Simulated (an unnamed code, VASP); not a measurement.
## MgSe in two plane-wave programs

Aim: how closely do two programs agree when they are given the same cell, functional and k mesh? The cell comes out of the VASP series on this material, whose earlier steps may have relaxed, scaled or displaced it; both programs get it as it stands.

Method: plane waves, with VASP 6.6.1 beside it; relaxation of cell and atoms at r2SCAN with rVV10, in the unnamed code.

### 1. The structure

The structure is cubic, space group Fm-3m (No. 225). The conventional cell has a = 5.449 Å, b = 5.449 Å, c = 5.449 Å, α = 90.00°, β = 90.00°, γ = 90.00°. Se has 6 Mg at 2.72 Å nearest. Mg has 6 Se at 2.72 Å nearest. Farther neighbours and most contacts between anions are not listed.

Structure file:

```cif
data_structure
_symmetry_space_group_name_H-M 'Fm-3m'
_symmetry_Int_Tables_number 225
_cell_length_a 5.4491
_cell_length_b 5.4491
_cell_length_c 5.4491
_cell_angle_alpha 90.000
_cell_angle_beta 90.000
_cell_angle_gamma 90.000
_cell_volume 161.80
loop_
_atom_site_label
_atom_site_type_symbol
_atom_site_symmetry_multiplicity
_atom_site_Wyckoff_symbol
_atom_site_fract_x
_atom_site_fract_y
_atom_site_fract_z
_atom_site_occupancy
Se1 Se 4 b 0.50000 0.00000 0.00000 1
Mg1 Mg 4 a 0.00000 0.00000 0.00000 1
```

### 2. The unnamed code: relaxation of cell and atoms, r2SCAN with rVV10

The unnamed code runs on its default PAW (the set named soft_2) files.

The relaxed volume is the usual yardstick between codes: its relative difference is about their pressure difference at one cell divided by the bulk modulus.

The input, input.yaml:

```yaml
crystal:
  lattice:
    - [0.0, 2.7245525297, 2.7245525297]
    - [2.7245525297, 0.0, 2.7245525297]
    - [2.7245525297, 2.7245525297, 0.0]
  atoms:
    - { symbol: Se, position: [0.5, 0.5, 0.5] }
    - { symbol: Mg, position: [0.0, 0.0, 0.0] }
hamiltonian:
  xc: r2scan
  pseudopotentials: { kind: paw }
  dispersion: rvv10
kpoints:
  mp_grid: { grid: [8, 8, 8] }
scf:
  occupations: { method: gaussian, width: 0.03 }
relax:
  f_tol: 0.01
  max_steps: 60
  cell: { stress_tol: 0.05 }
output:
  forces: true
  stress: true
```

The run is started by

```
$ dft run input.yaml --threads 4 --pin off --max-ram 9216MiB --backend cpu --events-out ev --progress --plain --runs-dir out
```

Numbers of over 12 decimals in the logs are rounded to 6 here.

Output:

```text
Engine: dft, aarch64-unknown-linux-gnu
Pseudopotentials: kind: paw
Pseudopotential: Se, paw, valence charge 16, recommended cutoff 500 eV (meta_gga), Se.paw
Pseudopotential: Mg, paw, valence charge 10, recommended cutoff 500 eV (meta_gga), Mg.paw
Functional definition: r2SCAN+rVV10
  parameter k0 = 0.174
  parameter k1 = 0.065
  parameter a1 = 4.9479
  exchange = r2scan_x(k0 = k0, k1 = k1, a1 = a1)
  correlation = r2scan_c + rvv10(11.95, 0.0093)
Crystal: 2 atoms, lattice volume = 40.450 Å³
Basis set: ecut = 500 eV, 965 PW (Γ), exchange–correlation on 128×128×128 points (64 copies of the dense FFT grid, shifted against one another)
Bands: 17, of which v1, the nominal top of the filled ones, is band 13 counted from 1 (12 counted from 0)
Symmetry: 48 space group operations
Space group: Fm-3m (ITA 225), of the structure as read, at distance tolerance 3.4e-5 Å
k-points: 29 of 512
Non-local potential: Se, projectors of the file, l = 0: 2, l = 1: 2, l = 2: 3, l = 3: 1
Non-local potential: Mg, projectors of the file, l = 0: 3, l = 1: 2, l = 2: 1
PAW form: soft (Blöchl's): semilocal exchange-correlation on the pseudo side does not see the compensation charge
rVV10 density: all electrons in the spheres
PAW frozen core: Se, regenerated for the run's functional (the file was generated under x = pbe(κ = 0.804, μ = 0.219515), c = pbe(β = 0.066725))
PAW frozen core: Mg, regenerated for the run's functional (the file was generated under x = pbe(κ = 0.804, μ = 0.219515), c = pbe(β = 0.066725))
PAW one-centre angular grid: Se, 590 points (default); XC on 160 Gauss nodes
PAW one-centre angular grid: Mg, 302 points (default); XC on 224 Gauss nodes
Initial density: superposition of atomic densities (neutral atoms: chi_scale 0, normalization atom), corrected by the library's trained network
Initial wavefunctions: pseudopotential atomic-orbital guess
Functional: x = r2scan, c = r2scan + rvv10(b = 11.95, C = 0.0093); τ floored in thin density (d = 2e-4 eV/Å³)
SCF iter   1: F=—  HF=-7405.701856 eV  |F-HF|=—  |Δ(HF+E_count)|=         —  Δρ=6.15e-3  dr2=8.91e-3  dr2_τ=7.13e-3  ethr=1.77e-3  ⟨swp⟩=6.0  Hψ=2436  notcnv=0
preconditioner: auto → none  [insulator: Δε(μ)=2.443 eV  Ē_g=12.136 eV  σ=0.030 eV  W_gap=1.00  n_scr=14 (ndim 8)  ℏωp=16.5 eV  f_vac=0.000  D(μ)=0.00/eV (n_scr^D=0)  ε∞_Penn≈2.9]
SCF iter   2: F=—  HF=-7405.743643 eV  |F-HF|=—  |Δ(HF+E_count)|=   4.18e-2  Δρ=2.29e-3  dr2=1.53e-3  dr2_τ=7.36e-5  ethr=3.43e-5  ⟨swp⟩=2.1  Hψ=1223  notcnv=0
SCF iter   3: F=—  HF=-7405.744305 eV  |F-HF|=—  |Δ(HF+E_count)|=   6.62e-4  Δρ=5.66e-4  dr2=7.79e-5  dr2_τ=4.67e-6  ethr=5.90e-6  ⟨swp⟩=3.0  Hψ=986  notcnv=0
SCF iter   4: F=—  HF=-7405.744358 eV  |F-HF|=—  |Δ(HF+E_count)|=   5.36e-5  Δρ=1.07e-4  dr2=2.70e-6  dr2_τ=9.78e-8  ethr=3.00e-7  ⟨swp⟩=2.9  Hψ=863  notcnv=0
SCF iter   5: F=—  HF=-7405.744360 eV  |F-HF|=—  |Δ(HF+E_count)|=   1.76e-6  Δρ=1.46e-5  dr2=1.51e-7  dr2_τ=6.28e-9  ethr=1.04e-8  ⟨swp⟩=2.0  Hψ=585  notcnv=0
SCF iter   6: F=-7405.744360 eV  HF=-7405.744360 eV  |F-HF|=7.10e-9  |Δ(HF+E_count)|=   3.56e-8  Δρ=4.63e-6  dr2=5.35e-9  dr2_τ=3.42e-10  ethr=3.85e-10  ⟨swp⟩=4.0  Hψ=1481  notcnv=0
SCF 1 converged in 6 iterations: F = -7405.744360 eV  dr2 = 5.35e-9
  greatest PAW one-centre occupation: 1.000 electrons in one spin orbital (limit 2), on the Mg atom at site 1 (counted from 0), in its partial waves of l = 0
relax step   1: F+E_penalty+E_count = -7405.74436014 eV  Δ(F+E_penalty+E_count) = +0.000e0 eV  max|allowed force component| = 1.093e-29 eV/Å  Δτ_max = 0.0000 Å  P = +0.192 GPa  Ω = 40.450 Å³  (6 SCF iters, dr2 threshold 1.00e-7 eV, accepted)
[...]
relax step   2: F+E_penalty+E_count = -7405.74440884 eV  Δ(F+E_penalty+E_count) = -4.870e-5 eV  max|allowed force component| = 2.156e-29 eV/Å  Δτ_max = 0.0000 Å  P = -0.054 GPa  Ω = 40.596 Å³  energy of the carried Pulay correction = -1.400e-5 eV  (4 SCF iters, dr2 threshold 9.26e-8 eV, accepted)
[...]
relax step   3: F+E_penalty+E_count = -7405.74441745 eV  Δ(F+E_penalty+E_count) = -8.613e-6 eV  max|allowed force component| = 2.662e-30 eV/Å  Δτ_max = 0.0000 Å  P = -0.000 GPa  Ω = 40.564 Å³  energy of the carried Pulay correction = -1.091e-5 eV  (4 SCF iters, dr2 threshold 7.39e-9 eV, accepted)
[...]
relax step   4: F+E_penalty+E_count = -7405.74442773 eV  Δ(F+E_penalty+E_count) = -1.028e-5 eV  max|allowed force component| = 9.549e-30 eV/Å  Δτ_max = 0.0000 Å  P = -0.000 GPa  Ω = 40.564 Å³  stress off target by 3.28e-4 GPa  SCF on the basis re-selected at this cell (its energy is not comparable with the rows above)  (5 SCF iters)
basis re-selected at this cell: Δ(F+E_penalty+E_count) = -1.028e-5 eV, ΔP = -0.000 GPa vs the last step (what re-selecting the basis moved, of the pressure what is left beyond the Pulay correction that the steps carried, after the strain that the cell walked since its last selection, with what the two solves' SCF thresholds leave and, on support functions, any second-order correction that the steps lacked; it is no m [...]
SCF converged after 5 iterations
Free energy (F): -7405.744428 eV
Harris-Foulkes:  -7405.744428 eV  (|F-HF|=3.18e-11)
Internal energy: -7405.744428 eV  (E = F + TS)
E sigma→0 (E₀):  -7405.744428 eV
Fermi energy:    8.715719 eV
--- Per-component energies (eV) ---
  E_band       = -728.106896
  E_kinetic    = 196.975232
  E_local      = -3828.010629  (includes V_loc(G=0)·N_el)
  E_nonlocal   = -500.847251
  E_hartree    = 1689.569296
  E_xc         = -125.574163
  E_vxc        = -146.720789  (∫ρ·V_xc dr)
  E_paw        = -2221.154902  (= ΣΔE_a)
  E_vpaw       = 163.674683  (= ΣTr[D̂ρ^β])
  E_aug_tail   = -0.000213  (compensation charges beyond the density's cutoff)
  E_vtau       = 7.683481  (kinetic-family band-sum trace: ∫τ·v_τ [+ j·A + Jᵃ·Aᵃ] dr)
  E_ewald      = -2614.910819
  E_core_change = -1.790978  (= ΣΔE_core)
  E_smearing   = -0.000000  (= −TS)
  E_closure    = 0.000000  (closes the sum)
  Σ components = -7405.744428   (vs F -7405.744428, Δ=0.00e0)
--- Forces (eV/Å), atoms counted from 1 ---
  atom   1  Se     0.00000000    -0.00000000     0.00000000
  atom   2  Mg    -0.00000000     0.00000000     0.00000000
  max |Σ_I F_I| component: 1.88e-29 eV/Å
--- Stress (GPa, compression-positive) ---
       -0.000328      -0.000000      -0.000000
       -0.000000      -0.000328       0.000000
       -0.000000      -0.000000      -0.000328
  P = ⅓ Tr σ = -0.0003 GPa (-0.003 kbar)
--- Relaxed structure (3 steps of the walk, 3 accepted, 1 SCFs on fresh bases) ---
  F+E_penalty+E_count = -7405.74442773 eV   max|allowed force component| = 9.549e-30 eV/Å   (the final SCF, on the basis selected at the relaxed cell)
  cell:  # Å, volume = 40.5638 Å³
    - [0, 2.727112, 2.727112]
    - [2.727112, 0, 2.727112]
    - [2.727112, 2.727112, 0]
  atoms:
    - { symbol: Se, position: [0.5, 0.5, 0.5] }
    - { symbol: Mg, position: [0, 0, 0] }
```

Elapsed: 3.9 s, on 4 threads of Arm Neoverse V2, shared host; peak memory 0.41 GiB.

### 3. VASP: relaxation of cell and atoms, r2SCAN with rVV10

The same cell, functional, mesh and smearing now go to VASP, with its own data sets and cutoff.

Lines of VASP's logs that name or quote its potential files are left out.

The input, INCAR:

```
SYSTEM = MgSe
PREC = Accurate
ENCUT = 450
EDIFF = 1E-06
NELM = 100
ISMEAR = 0
SIGMA = 0.03
LREAL = .FALSE.
ALGO = Normal
METAGGA = R2SCAN
LUSE_VDW = .TRUE.
IVDW_NL = 2
BPARAM = 11.95
CPARAM = 0.0093
LASPH = .TRUE.
NBANDS = 10
LORBIT = 11
LWAVE = .FALSE.
LCHARG = .FALSE.
KPAR = 4
IBRION = 2
NSW = 50
ISIF = 3
EDIFFG = -0.006
```

The input, POSCAR:

```
MgSe
1.0
    0.0000000000      2.7245525297      2.7245525297
    2.7245525297      0.0000000000      2.7245525297
    2.7245525297      2.7245525297      0.0000000000
Se Mg
1 1
Direct
    0.5000000000      0.5000000000      0.5000000000
    0.0000000000      0.0000000000      0.0000000000
```

The input, KPOINTS:

```
Automatic mesh
0
Gamma
8 8 8
0 0 0
```

PAW data sets: Se and Mg (PBE family, release 64).

The run is started by

```
$ mpirun -np 4 vasp_std
```

Output:

```text
[banner, memory and clock lines left out]
running    4 mpi-ranks, on    1 nodes
 distrk:  each k-point on    1 cores,    4 groups
 distr:  one band on    1 cores,    1 groups

 POSCAR found type information on POSCAR SeMg
 POSCAR found :  2 types and       2 ions
|                                                                             |
|               ----> ADVICE to this user running VASP <----                  |
|                                                                             |
|     You have switched on vdW-DFT.                                           |
|     This routine was written and supplied by Jiri Klimes. We recommend      |
|     that you carefully read and cite the following publications:            |
|       J. Klimes, D.R. Bowler, A. Michelides                                 |
|          J. Phys.: Cond Matt. 22 022201 (2010)                              |
|       J. Klimes, D.R. Bowler, A. Michelides                                 |
|          Phys. Rev. B. 83, 195131 (2011)                                    |
|     and references therein.                                                 |
|                                                                             |

|                                                                             |
|               ----> ADVICE to this user running VASP <----                  |
|                                                                             |
|     You enforced a specific xc type in the INCAR file but a different       |
|     [... a line on the potential file left out ...]
|     I HOPE YOU KNOW WHAT YOU ARE DOING!                                     |
|                                                                             |

 LDA part: xc-table for (None), standard interpolation
 POSCAR, INCAR and KPOINTS ok, starting setup
 FFT: planning ... GRIDC
 FFT: planning ... GRID_SOFT
 FFT: planning ... GRID
 WAVECAR not read
 entering main loop
       N       E                     dE             d eps       ncg     rms          rms(c)
Total rVV10 correction in eV:      0.2225935    12.6471602
Total rVV10 correction in eV:      0.2225935    12.6471602
Total rVV10 correction in eV:      0.2225935    12.6471602
Total rVV10 correction in eV:      0.2225935    12.6471602
DAV:   1     0.554559843316E+01    0.55456E+01   -0.32393E+03   628   0.571E+02
DAV:   2    -0.212546849618E+02   -0.26800E+02   -0.25261E+02   726   0.997E+01
DAV:   3    -0.224594434945E+02   -0.12048E+01   -0.12023E+01   700   0.222E+01
DAV:   4    -0.224658651708E+02   -0.64217E-02   -0.64211E-02   660   0.181E+00
DAV:   5    -0.224659031193E+02   -0.37948E-04   -0.37948E-04   730   0.144E-01    0.340E+00
Total rVV10 correction in eV:      0.2333869    12.6471600
Total rVV10 correction in eV:      0.2333869    12.6471600
Total rVV10 correction in eV:      0.2333869    12.6471600
Total rVV10 correction in eV:      0.2333869    12.6471600
DAV:   6    -0.211464514657E+02    0.13195E+01   -0.84192E-01   590   0.510E+00    0.248E+00
Total rVV10 correction in eV:      0.2429899    12.6471600
Total rVV10 correction in eV:      0.2429899    12.6471600
Total rVV10 correction in eV:      0.2429899    12.6471600
Total rVV10 correction in eV:      0.2429899    12.6471600
DAV:   7    -0.211307385511E+02    0.15713E-01   -0.21050E-01   654   0.237E+00    0.101E+00
Total rVV10 correction in eV:      0.2458777    12.6471600
Total rVV10 correction in eV:      0.2458777    12.6471600
Total rVV10 correction in eV:      0.2458777    12.6471600
Total rVV10 correction in eV:      0.2458777    12.6471600
DAV:   8    -0.211325090468E+02   -0.17705E-02   -0.68884E-03   660   0.627E-01    0.157E-01
Total rVV10 correction in eV:      0.2458117    12.6471600
Total rVV10 correction in eV:      0.2458117    12.6471600
Total rVV10 correction in eV:      0.2458117    12.6471600
Total rVV10 correction in eV:      0.2458117    12.6471600
DAV:   9    -0.211324328714E+02    0.76175E-04   -0.14883E-03   624   0.201E-01    0.115E-01
Total rVV10 correction in eV:      0.2458163    12.6471600
Total rVV10 correction in eV:      0.2458163    12.6471600
Total rVV10 correction in eV:      0.2458163    12.6471600
Total rVV10 correction in eV:      0.2458163    12.6471600
DAV:  10    -0.211324251940E+02    0.76775E-05   -0.77123E-05   670   0.543E-02    0.211E-02
Total rVV10 correction in eV:      0.2458420    12.6471600
Total rVV10 correction in eV:      0.2458420    12.6471600
Total rVV10 correction in eV:      0.2458420    12.6471600
Total rVV10 correction in eV:      0.2458420    12.6471600
DAV:  11    -0.211324237716E+02    0.14223E-05   -0.82775E-06   644   0.178E-02    0.187E-03
Total rVV10 correction in eV:      0.2458378    12.6471600
Total rVV10 correction in eV:      0.2458378    12.6471600
Total rVV10 correction in eV:      0.2458378    12.6471600
Total rVV10 correction in eV:      0.2458378    12.6471600
DAV:  12    -0.211324236887E+02    0.82881E-07   -0.89735E-08   346   0.229E-03
Total rVV10 correction in eV:      0.2458409    12.6471600
Total rVV10 correction in eV:      0.2458409    12.6471600
Total rVV10 correction in eV:      0.2458409    12.6471600
Total rVV10 correction in eV:      0.2458409    12.6471600
Total rVV10 correction in eV:      0.2458382    12.6471600
Total rVV10 correction in eV:      0.2458382    12.6471600
Total rVV10 correction in eV:      0.2458382    12.6471600
Total rVV10 correction in eV:      0.2458382    12.6471600
   1 F= -.21132424E+02 E0= -.21132424E+02  d E =-.211324E+02
 curvature:   0.00 expect dE= 0.000E+00 dE for cont linesearch  0.000E+00
 trial: gam= 0.00000 g(F)=  0.256E-60 g(S)=  0.949E-06 ort = 0.000E+00 (trialstep = 0.100E+01)
 search vector abs. value=  0.949E-06
 reached required accuracy - stopping structural energy minimisation
```

From OUTCAR (step 3):

```text
ion  position               nearest neighbor table
   1  0.500  0.500  0.500-   2 2.72   2 2.72   2 2.72   2 2.72   2 2.72   2 2.72
   2  0.000  0.000  0.000-   1 2.72   1 2.72   1 2.72   1 2.72   1 2.72   1 2.72

  LATTYP: Found a face centered cubic cell.
 ALAT       =     5.4491050594

 Subroutine GETGRP returns: Found 48 space group operations
 (whereof 48 operations were pure point group operations)

The static configuration has the point symmetry O_h .

 Found     29 irreducible k-points:

   k-points           NKPTS =     29   k-points in BZ     NKDIM =     29   number of bands    NBANDS=     10

   dimension x,y,z NGX =    28 NGY =   28 NGZ =   28
   dimension x,y,z NGXF=    56 NGYF=   56 NGZF=   56

   ENCUT  =  450.0 eV  33.07 Ry    5.75 a.u.   6.66  6.66  6.66*2*pi/ulx,y,z

   NELECT =       8.0000    total number of electrons

 k-points in reciprocal lattice and weights: Automatic mesh
   0.00000000  0.00000000  0.00000000       0.002
   0.12500000  0.00000000  0.00000000       0.016
   0.25000000  0.00000000  0.00000000       0.016
   0.37500000  0.00000000  0.00000000       0.016
   0.50000000  0.00000000  0.00000000       0.008
   0.12500000  0.12500000  0.00000000       0.012
   0.25000000  0.12500000  0.00000000       0.047
   0.37500000  0.12500000  0.00000000       0.047
   0.50000000  0.12500000  0.00000000       0.047
[...]
-0.37500000  0.50000000  0.12500000       0.023
  -0.25000000  0.50000000  0.25000000       0.012

 average (electrostatic) potential at core
       1 -58.0461       2 -41.4159

 E-fermi :   3.1929

 k-point     1 :       0.0000    0.0000    0.0000
  band No.  band energies     occupation
      1     -10.4261      2.00000
      2       2.9749      2.00000
      3       2.9749      2.00000
      4       2.9749      2.00000
      5       6.4436      0.00000
      6      10.9688      0.00000
      7      10.9688      0.00000
      8      10.9688      0.00000
      9      13.5317      0.00000
    ...

 k-point     2 :       0.1250    0.0000    0.0000
  band No.  band energies     occupation
      1     -10.2877      2.00000
      2       1.8185      2.00000
      3       2.8693      2.00000
      4       2.8693      2.00000
      5       7.3383      0.00000
      6      10.6957      0.00000
      7      11.2098      0.00000
      8      11.2098      0.00000
      9      12.6055      0.00000
    ...

 k-point     3 :       0.2500    0.0000    0.0000
  band No.  band energies     occupation
      1      -9.9168      2.00000
      2      -0.0152      2.00000
      3       2.6396      2.00000
      4       2.6396      2.00000
      5       7.8247      0.00000
      6      10.6571      0.00000
      7      10.6571      0.00000
      8      11.5305      0.00000
      9      13.2490      0.00000
    ...

  Total        0.0036214      0.0036214      0.0036214     -0.0000000      0.0000000     -0.0000000
  in kB        0.1434408      0.1434408      0.1434408     -0.0000000      0.0000000     -0.0000000
  external PRESSURE =       0.1434408 kB  Pullay stress =       0.0000000 kB

  energy-cutoff  :      450.00
  volume of cell :       40.45
      direct lattice vectors                 reciprocal lattice vectors
     0.000000000  2.724552530  2.724552530    -0.183516374  0.183516374  0.183516374
     2.724552530  0.000000000  2.724552530     0.183516374 -0.183516374  0.183516374
     2.724552530  2.724552530  0.000000000     0.183516374  0.183516374 -0.183516374

 POSITION                                       TOTAL-FORCE (eV/Angst)
 -----------------------------------------------------------------------------------
      2.72455      2.72455      2.72455        -0.000000      0.000000      0.000000
      0.00000      0.00000      0.00000         0.000000     -0.000000     -0.000000
 -----------------------------------------------------------------------------------
    total drift:                                0.000000      0.000000      0.000000

  FREE ENERGIE OF THE ION-ELECTRON SYSTEM (eV)
  ---------------------------------------------------
  free  energy   TOTEN  =       -21.1324236887 eV

  energy  without entropy=      -21.1324236887  energy(sigma->0) =      -21.13242369

 reached required accuracy - stopping structural energy minimisation

 total charge
# of ion       s       p       d       tot
------------------------------------------
    1        1.426   2.569   0.011   4.007
    2        0.128   0.117   0.032   0.277
--------------------------------------------------
tot          1.554   2.687   0.043   4.283

[... 3 further parts left out ...]
```

The gap is read on the k-mesh alone, so it is an upper bound where the band edges lie off the mesh.

### 4. Differences

Known differences besides the PAW data sets themselves: VASP keeps PBE cores, the unnamed code makes them for the functional; both relaxations stop at a tolerance, which leaves soft axes loose, and VASP keeps its plane-wave basis; the data sets hold 26 valence electrons in the unnamed code (default PAW (the set named soft_2) files) and 8 in VASP; the cutoff is 500 eV in the unnamed code and 450 eV in VASP; the unnamed code adds a Pulay correction to the stress that steers its cell, VASP none. Total energies have different zeros and are not compared.

The two programs side by side:

| quantity | unnamed code | VASP | difference |
| --- | --- | --- | --- |
| volume (Å³) | 40.56 | 40.45 | +0.28 % |
| edge a after relaxation, in the typed setting (Å) | 3.857 | 3.853 | +0.09 % |

The walks stopped with 0.00 GPa left in the unnamed code and 0.01 GPa in VASP; each walk ends within a tolerance, so the volume difference is uncertain by about these residues over the bulk modulus, most in soft cells.

### 5. Results

| Quantity | Value |
| --- | --- |
| difference in volume (relaxation of cell and atoms, r2SCAN with rVV10) | 0.28 % |

**Reading.** The difference in volume is 0.28 % (relaxation of cell and atoms, r2SCAN with rVV10), within the 1.2 % picked in this series as the mark of a large difference, as far as the stopping tolerances let one tell. Differences of this kind measure data sets and numerical settings, not the functional's error against experiment.

[Lines on the potential files, build, host, timing and source positions are cut from VASP's logs without a mark.]

[Logs are printed without paths, hosts, clocks, repeated set-up lines and the standing remarks that a program may print on its own settings, such as how far it seeks lower states.]

[Hosts, paths, dates, database ids (printed as entryN), source tags and the programs' standing remarks are cut or masked in the printed files.]
